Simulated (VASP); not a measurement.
# BaAlGe (P-6m2) in VASP: single point with r2SCAN

Aim: the single point of BaAlGe with r2SCAN.

All numbers are computed with VASP 6.6.1; they aren't measurements. Logs are shortened: lines on timing, memory, paths and dates and some standing lists are left out, and cuts for length are marked.

**1. The cell of the first run**

It takes space group P-6m2 (No. 187, hexagonal). The conventional cell has a = 4.353 Å, b = 4.353 Å, c = 5.228 Å, α = 90.00°, β = 90.00°, γ = 120.00°. Within 4.8 Å of Ba (site symmetry -6m2) lie 6 Al at 3.63 Å and 6 Ge at 3.63 Å and 6 Ba at 4.35 Å. Al (site symmetry -6m2) has 3 Ge at 2.51 Å within 3.3 Å. Ge (site symmetry -6m2) has 3 Al at 2.51 Å within 3.3 Å.

**2. Single point, r2SCAN**

POSCAR

```
BaAlGe
1.0
    4.3526170000      0.0000000000      0.0000000000
   -2.1763080000      3.7694770000      0.0000000000
    0.0000000000      0.0000000000      5.2277670000
Ba Al Ge
1 1 1
Direct
    0.0000000000      0.0000000000      0.0000000000
    0.6666670000      0.3333330000      0.5000000000
    0.3333330000      0.6666670000      0.5000000000
```

INCAR.step1

```
ALGO = Normal
EDIFF = 1E-4
ENCUT = 520
GGA = PE
ISMEAR = 1
LASPH = True
LCHARG = False
LREAL = False
LWAVE = True
NBANDS = 20
NELM = 80
PREC = Accurate
SIGMA = 0.1
```

INCAR.step2

```
ALGO = Normal
EDIFF = 1E-7
ENCUT = 520
ISIF = 2
ISMEAR = 1
ISTART = 1
LASPH = True
LCHARG = False
LMIXTAU = True
LREAL = False
LWAVE = False
METAGGA = R2SCAN
NBANDS = 20
NELM = 80
PREC = Accurate
SIGMA = 0.1
```

KPOINTS

```
k-points
0
Gamma
  6 6 5
```

Potentials or basis: VASP PAW PBE potentials, release 64 (Ba_sv, Al, Ge_d).

Run with:

```
$ cat potpaw_PBE.64/Ba_sv/POTCAR potpaw_PBE.64/Al/POTCAR potpaw_PBE.64/Ge_d/POTCAR > POTCAR
$ cp INCAR.step1 INCAR
$ mpirun -np 1 vasp_std > vasp.out
$ cp INCAR.step2 INCAR
$ mpirun -np 1 vasp_std > vasp.out
```

OUTCAR:

```text
EDIFF = 1E-7
   ENCUT = 520
   ISIF = 2
   ISMEAR = 1
   ISTART = 1
   LASPH = True
   LREAL = False
   METAGGA = R2SCAN
   NELM = 80
   PREC = Accurate

 ion  position               nearest neighbor table
   1  0.000  0.000  0.000-   2 3.63   3 3.63   2 3.63   3 3.63   3 3.63   3 3.63   2 3.63   2 3.63
                             2 3.63   2 3.63   3 3.63   3 3.63
   2  0.667  0.333  0.500-   3 2.51   3 2.51   3 2.51   1 3.63   1 3.63   1 3.63   1 3.63   1 3.63
                             1 3.63
   3  0.333  0.667  0.500-   2 2.51   2 2.51   2 2.51   1 3.63   1 3.63   1 3.63   1 3.63   1 3.63
                             1 3.63

  LATTYP: Found a hexagonal cell.
 ALAT       =     4.3526170000
 C/A-ratio  =     1.2010629467

  Lattice vectors:

 A1 = (   4.3526170000,   0.0000000000,   0.0000000000)
 A2 = (  -2.1763080000,   3.7694770000,   0.0000000000)
 A3 = (   0.0000000000,   0.0000000000,   5.2277670000)

Analysis of symmetry for initial positions (statically):
=====================================================================
 Subroutine PRICEL returns:
 Original cell was already a primitive cell.

 Routine SETGRP: Setting up the symmetry group for a
 hexagonal supercell.

 Subroutine GETGRP returns: Found 12 space group operations
 (whereof 12 operations were pure point group operations)
 out of a pool of 24 trial point group operations.

The static configuration has the point symmetry D_3h.

Analysis of symmetry for dynamics (positions and initial velocities):
=====================================================================
 Subroutine PRICEL returns:
 Original cell was already a primitive cell.

 Routine SETGRP: Setting up the symmetry group for a
 hexagonal supercell.

 Subroutine GETGRP returns: Found 12 space group operations
 (whereof 12 operations were pure point group operations)
 out of a pool of 24 trial point group operations.

The dynamic configuration has the point symmetry D_3h.

 Subroutine INISYM returns: Found 12 space group operations
 (whereof 12 operations are pure point group operations),
 and found     1 'primitive' translations

----------------------------------------------------------------------------------------

                                     Primitive cell

  volume of cell :      85.7724

  direct lattice vectors                    reciprocal lattice vectors
     4.352617000  0.000000000  0.000000000     0.229746840  0.132644366  0.000000000
    -2.176308000  3.769477000  0.000000000     0.000000000  0.265288792  0.000000000
     0.000000000  0.000000000  5.227767000     0.000000000  0.000000000  0.191286260

  length of vectors
     4.352617000  4.352616841  5.227767000     0.265288782  0.265288792  0.191286260

  position of ions in fractional coordinates (direct lattice)
     0.000000000  0.000000000  0.000000000
     0.666667000  0.333333000  0.500000000
     0.333333000  0.666667000  0.500000000

  ion indices of the primitive-cell ions
   primitive index   ion index
                 1           1
                 2           2
                 3           3

----------------------------------------------------------------------------------------

 KPOINTS: k-points

Automatic generation of k-mesh.
 Grid dimensions read from file:
 generate k-points for:    6    6    5

 Generating k-lattice:

  Cartesian coordinates                     Fractional coordinates (reciprocal lattice)
     0.038291140  0.022107394  0.000000000     0.166666667 -0.000000000  0.000000000
     0.000000000  0.044214799  0.000000000     0.000000000  0.166666667  0.000000000
     0.000000000  0.000000000  0.038257252     0.000000000  0.000000000  0.200000000

  Length of vectors
     0.044214797  0.044214799  0.038257252

  Shift w.r.t. Gamma in fractional coordinates (k-lattice)
     0.000000000  0.000000000  0.000000000

 Subroutine IBZKPT returns following result:
 ===========================================

 Found     21 irreducible k-points:

 Following reciprocal coordinates:
            Coordinates               Weight
  0.000000  0.000000  0.000000      1.000000
  0.166667  0.000000  0.000000      6.000000
  0.333333  0.000000  0.000000      6.000000
  0.500000  0.000000  0.000000      3.000000
  0.166667  0.166667  0.000000      6.000000
  0.333333  0.166667  0.000000     12.000000
[... 13 lines left out ...]
  0.333333  0.166667  0.400000     24.000000
  0.333333  0.333333  0.400000      4.000000
   k-points           NKPTS =     21   k-points in BZ     NKDIM =     21   number of bands    NBANDS=     20
   number of dos      NEDOS =    301   number of ions     NIONS =      3
   total plane-waves  NPLWV =  40960
   dimension x,y,z NGX =    32 NGY =   32 NGZ =   40
   dimension x,y,z NGXF=    64 NGYF=   64 NGZF=   80
   ions per type =               1   1   1
   NGX,Y,Z   is equivalent  to a cutoff of  12.22, 12.22, 12.72 a.u.
   NGXF,Y,Z  is equivalent  to a cutoff of  24.44, 24.44, 25.44 a.u.
 SYSTEM =  unknown system
   PREC   = accura    normal or accurate (medium, high low for compatibility)
   ISTART =      1    job   : 0-new  1-cont  2-samecut
   ICHARG =      0    charge: 1-file 2-atom 10-const
   ISPIN  =      1    spin polarized calculation?
   LNONCOLLINEAR =      F non collinear calculations
   LSORBIT =      F    spin-orbit coupling
   LASPH  =      T    aspherical Exc in radial PAW
   ENCUT  =  520.0 eV  38.22 Ry    6.18 a.u.   8.09  8.09  9.72*2*pi/ulx,y,z
   NELM   =     80;   NELMIN=  2; NELMDL=  0     # of ELM steps
   EDIFF  = 0.1E-06   stopping-criterion for ELM
   LREAL  =      F    real-space projection
   EDIFFG = 0.1E-05   stopping-criterion for IOM
   NSW    =      0    number of steps for IOM
   IBRION =     -1    ionic relax: 0-MD 1-quasi-New 2-CG
   NFREE  =      0    steps in history (QN), initial steepest desc. (CG)
   ISIF   =      2    stress and relaxation
   ISYM   =      2    0-nonsym 1-usesym 2-fastsym
   POTIM  = 0.5000    time-step for ionic-motion
   TEBEG  =    0.0;   TEEND  =   0.0 temperature during run
   PSTRESS=    0.0 pullay stress
   NELECT =      27.0000    total number of electrons
   NUPDOWN=      -1.0000    fix difference up-down
   EMIN   =  10.00;   EMAX   =-10.00  energy-range for DOS
   EFERMI =   0.00;   METHOD = LEGACY
   ISMEAR =     1;   SIGMA  =   0.10  broadening in eV -4-tet -1-fermi 0-gaus
   EFERMI_NEDOS =   21; number of points for ismear=-14 and -15
   IALGO  =     38    algorithm
   IMIX   =      4    mixing-type and parameters
     AMIX     =   0.40;   BMIX     =  1.00
     AMIX_MAG =   1.60;   BMIX_MAG =  1.00
  volume/ion in A,a.u.               =      28.59       192.94
  Fermi-wavevector in a.u.,A,eV,Ry     =   1.113645  2.104484 16.874020  1.240206
  Thomas-Fermi vector in A             =   2.250232
   LORBIT       =      0    0 simple, 1 ext, 2 COOP (PROOUT), +10 PAW based schemes
   METAGGA = R2SCAN    functional components
   LHFCALC =     F    Hartree Fock is set to
   AEXX    =    0.0000 exact exchange contribution
   IVDW    =     0    specifies the selected vdW correction
   LEPSILON=     F    determine dielectric tensor
   LRPA    =     F    only Hartree local field effects (RPA)
 non-spin polarized calculation
 Methfessel and Paxton  Order N= 1 SIGMA  =   0.10
  energy-cutoff  :      520.00
  volume of cell :       85.77
 maximum number of plane-waves:      2324
   NGX = 17   NGY = 17   NGZ = 19

 number of electron      27.0000020 magnetization

 Free energy of the ion-electron system (eV)
  ---------------------------------------------------
  ext. energy  EPLUGINS =         0.00000000
  ---------------------------------------------------
  free energy    TOTEN  =       -48.70369841 eV

  energy without entropy =      -48.69817823  energy(sigma->0) =      -48.70185835

 E-fermi :   4.0615     XC(G=0):  -9.7611

 val. band max:        4.0594995351   @ k =   0.3333   0.0000   0.2000
 cond. band min:       4.2622522974   @ k =   0.1667   0.0000   0.0000
 fundamental gap:      0.2027527623
 Fermi energy:         4.0615034308

 k-point     1 :       0.0000    0.0000    0.0000
  band No.  band energies     occupation
      1     -24.8707      2.00000
      2     -20.7378      2.00000
      3     -20.7378      2.00000
      4     -20.7112      2.00000
      5     -20.7037      2.00000
      6     -20.7036      2.00000
[... 12 lines left out ...]
     19       8.2751      0.00000
     20       8.3149      0.00000

 k-point     2 :       0.1667    0.0000    0.0000
  band No.  band energies     occupation
      1     -24.8602      2.00000
      2     -20.7379      2.00000
      3     -20.7370      2.00000
      4     -20.7106      2.00000
      5     -20.7040      2.00000
      6     -20.7037      2.00000
[... 12 lines left out ...]
     19       7.9027      0.00000
     20       8.0548      0.00000

 k-point     3 :       0.3333    0.0000    0.0000
  band No.  band energies     occupation
      1     -24.8389      2.00000
      2     -20.7381      2.00000
      3     -20.7353      2.00000
      4     -20.7095      2.00000
      5     -20.7048      2.00000
      6     -20.7039      2.00000
[... 12 lines left out ...]
     19       8.6212      0.00000
     20       9.9605      0.00000

 k-point     4 :       0.5000    0.0000    0.0000
  band No.  band energies     occupation
      1     -24.8282      2.00000
      2     -20.7383      2.00000
      3     -20.7344      2.00000
      4     -20.7090      2.00000
      5     -20.7051      2.00000
      6     -20.7040      2.00000
[... 360 lines left out ...]
 k-point    20 :       0.3333    0.1667    0.4000
  band No.  band energies     occupation
      1     -24.8263      2.00000
      2     -20.7377      2.00000
      3     -20.7351      2.00000
      4     -20.7088      2.00000
      5     -20.7046      2.00000
      6     -20.7040      2.00000
[... 12 lines left out ...]
     19       9.2270      0.00000
     20       9.8958      0.00000

 k-point    21 :       0.3333    0.3333    0.4000
  band No.  band energies     occupation
      1     -24.8210      2.00000
      2     -20.7367      2.00000
      3     -20.7357      2.00000
      4     -20.7085      2.00000
      5     -20.7048      2.00000
      6     -20.7039      2.00000
[... 12 lines left out ...]
     19       9.0402      0.00000
     20       9.1469      0.00000

------------------------ aborting loop because EDIFF is reached ----------------------------------------

  FORCE on cell =-STRESS in cart. coord.  units (eV):
  Direction    XX          YY          ZZ          XY          YZ          ZX
  --------------------------------------------------------------------------------------
  -------------------------------------------------------------------------------------
  Total        0.0428566      0.0428566     -0.1423760      0.0000000     -0.0000000     -0.0000000
  in kB        0.8005360      0.8005360     -2.6594970      0.0000001     -0.0000000     -0.0000000
  external PRESSURE =      -0.3528083 kB  Pullay stress =       0.0000000 kB

 VOLUME and BASIS-vectors are now :
 -----------------------------------------------------------------------------
  energy-cutoff  :      520.00
  volume of cell :       85.77
      direct lattice vectors                 reciprocal lattice vectors
     4.352617000  0.000000000  0.000000000     0.229746840  0.132644366  0.000000000
    -2.176308000  3.769477000  0.000000000     0.000000000  0.265288792  0.000000000
     0.000000000  0.000000000  5.227767000     0.000000000  0.000000000  0.191286260

 POSITION                                       TOTAL-FORCE (eV/Angst)
 -----------------------------------------------------------------------------------
      0.00000      0.00000      0.00000        -0.000000      0.000000      0.000000
      2.17631      1.25649      2.61388        -0.000000      0.000000      0.000000
     -0.00000      2.51299      2.61388         0.000000     -0.000000      0.000000
 -----------------------------------------------------------------------------------
    total drift:                                0.001484     -0.000859      0.000000

  FREE ENERGIE OF THE ION-ELECTRON SYSTEM (eV)
  ---------------------------------------------------
  free  energy   TOTEN  =       -48.7036984065 eV

  energy  without entropy=      -48.6981782325  energy(sigma->0) =      -48.70185835
```

Wall time 5.5 min (1 thread of AMD EPYC 7R43 (Zen 3), shared host); peak memory 0.19 GiB.

What came out:

```yaml
Free_energy: -48.7037 eV
Pressure: 0.0 GPa
Band_gap_on_the_k_mesh: zero (an odd number of electrons rules out a gap without spin polarisation)
```

Caveat: the PAW data sets were made with another functional, which shifts forces and pressure a little; spin-orbit coupling is left out, which moves the levels of the heavy elements.
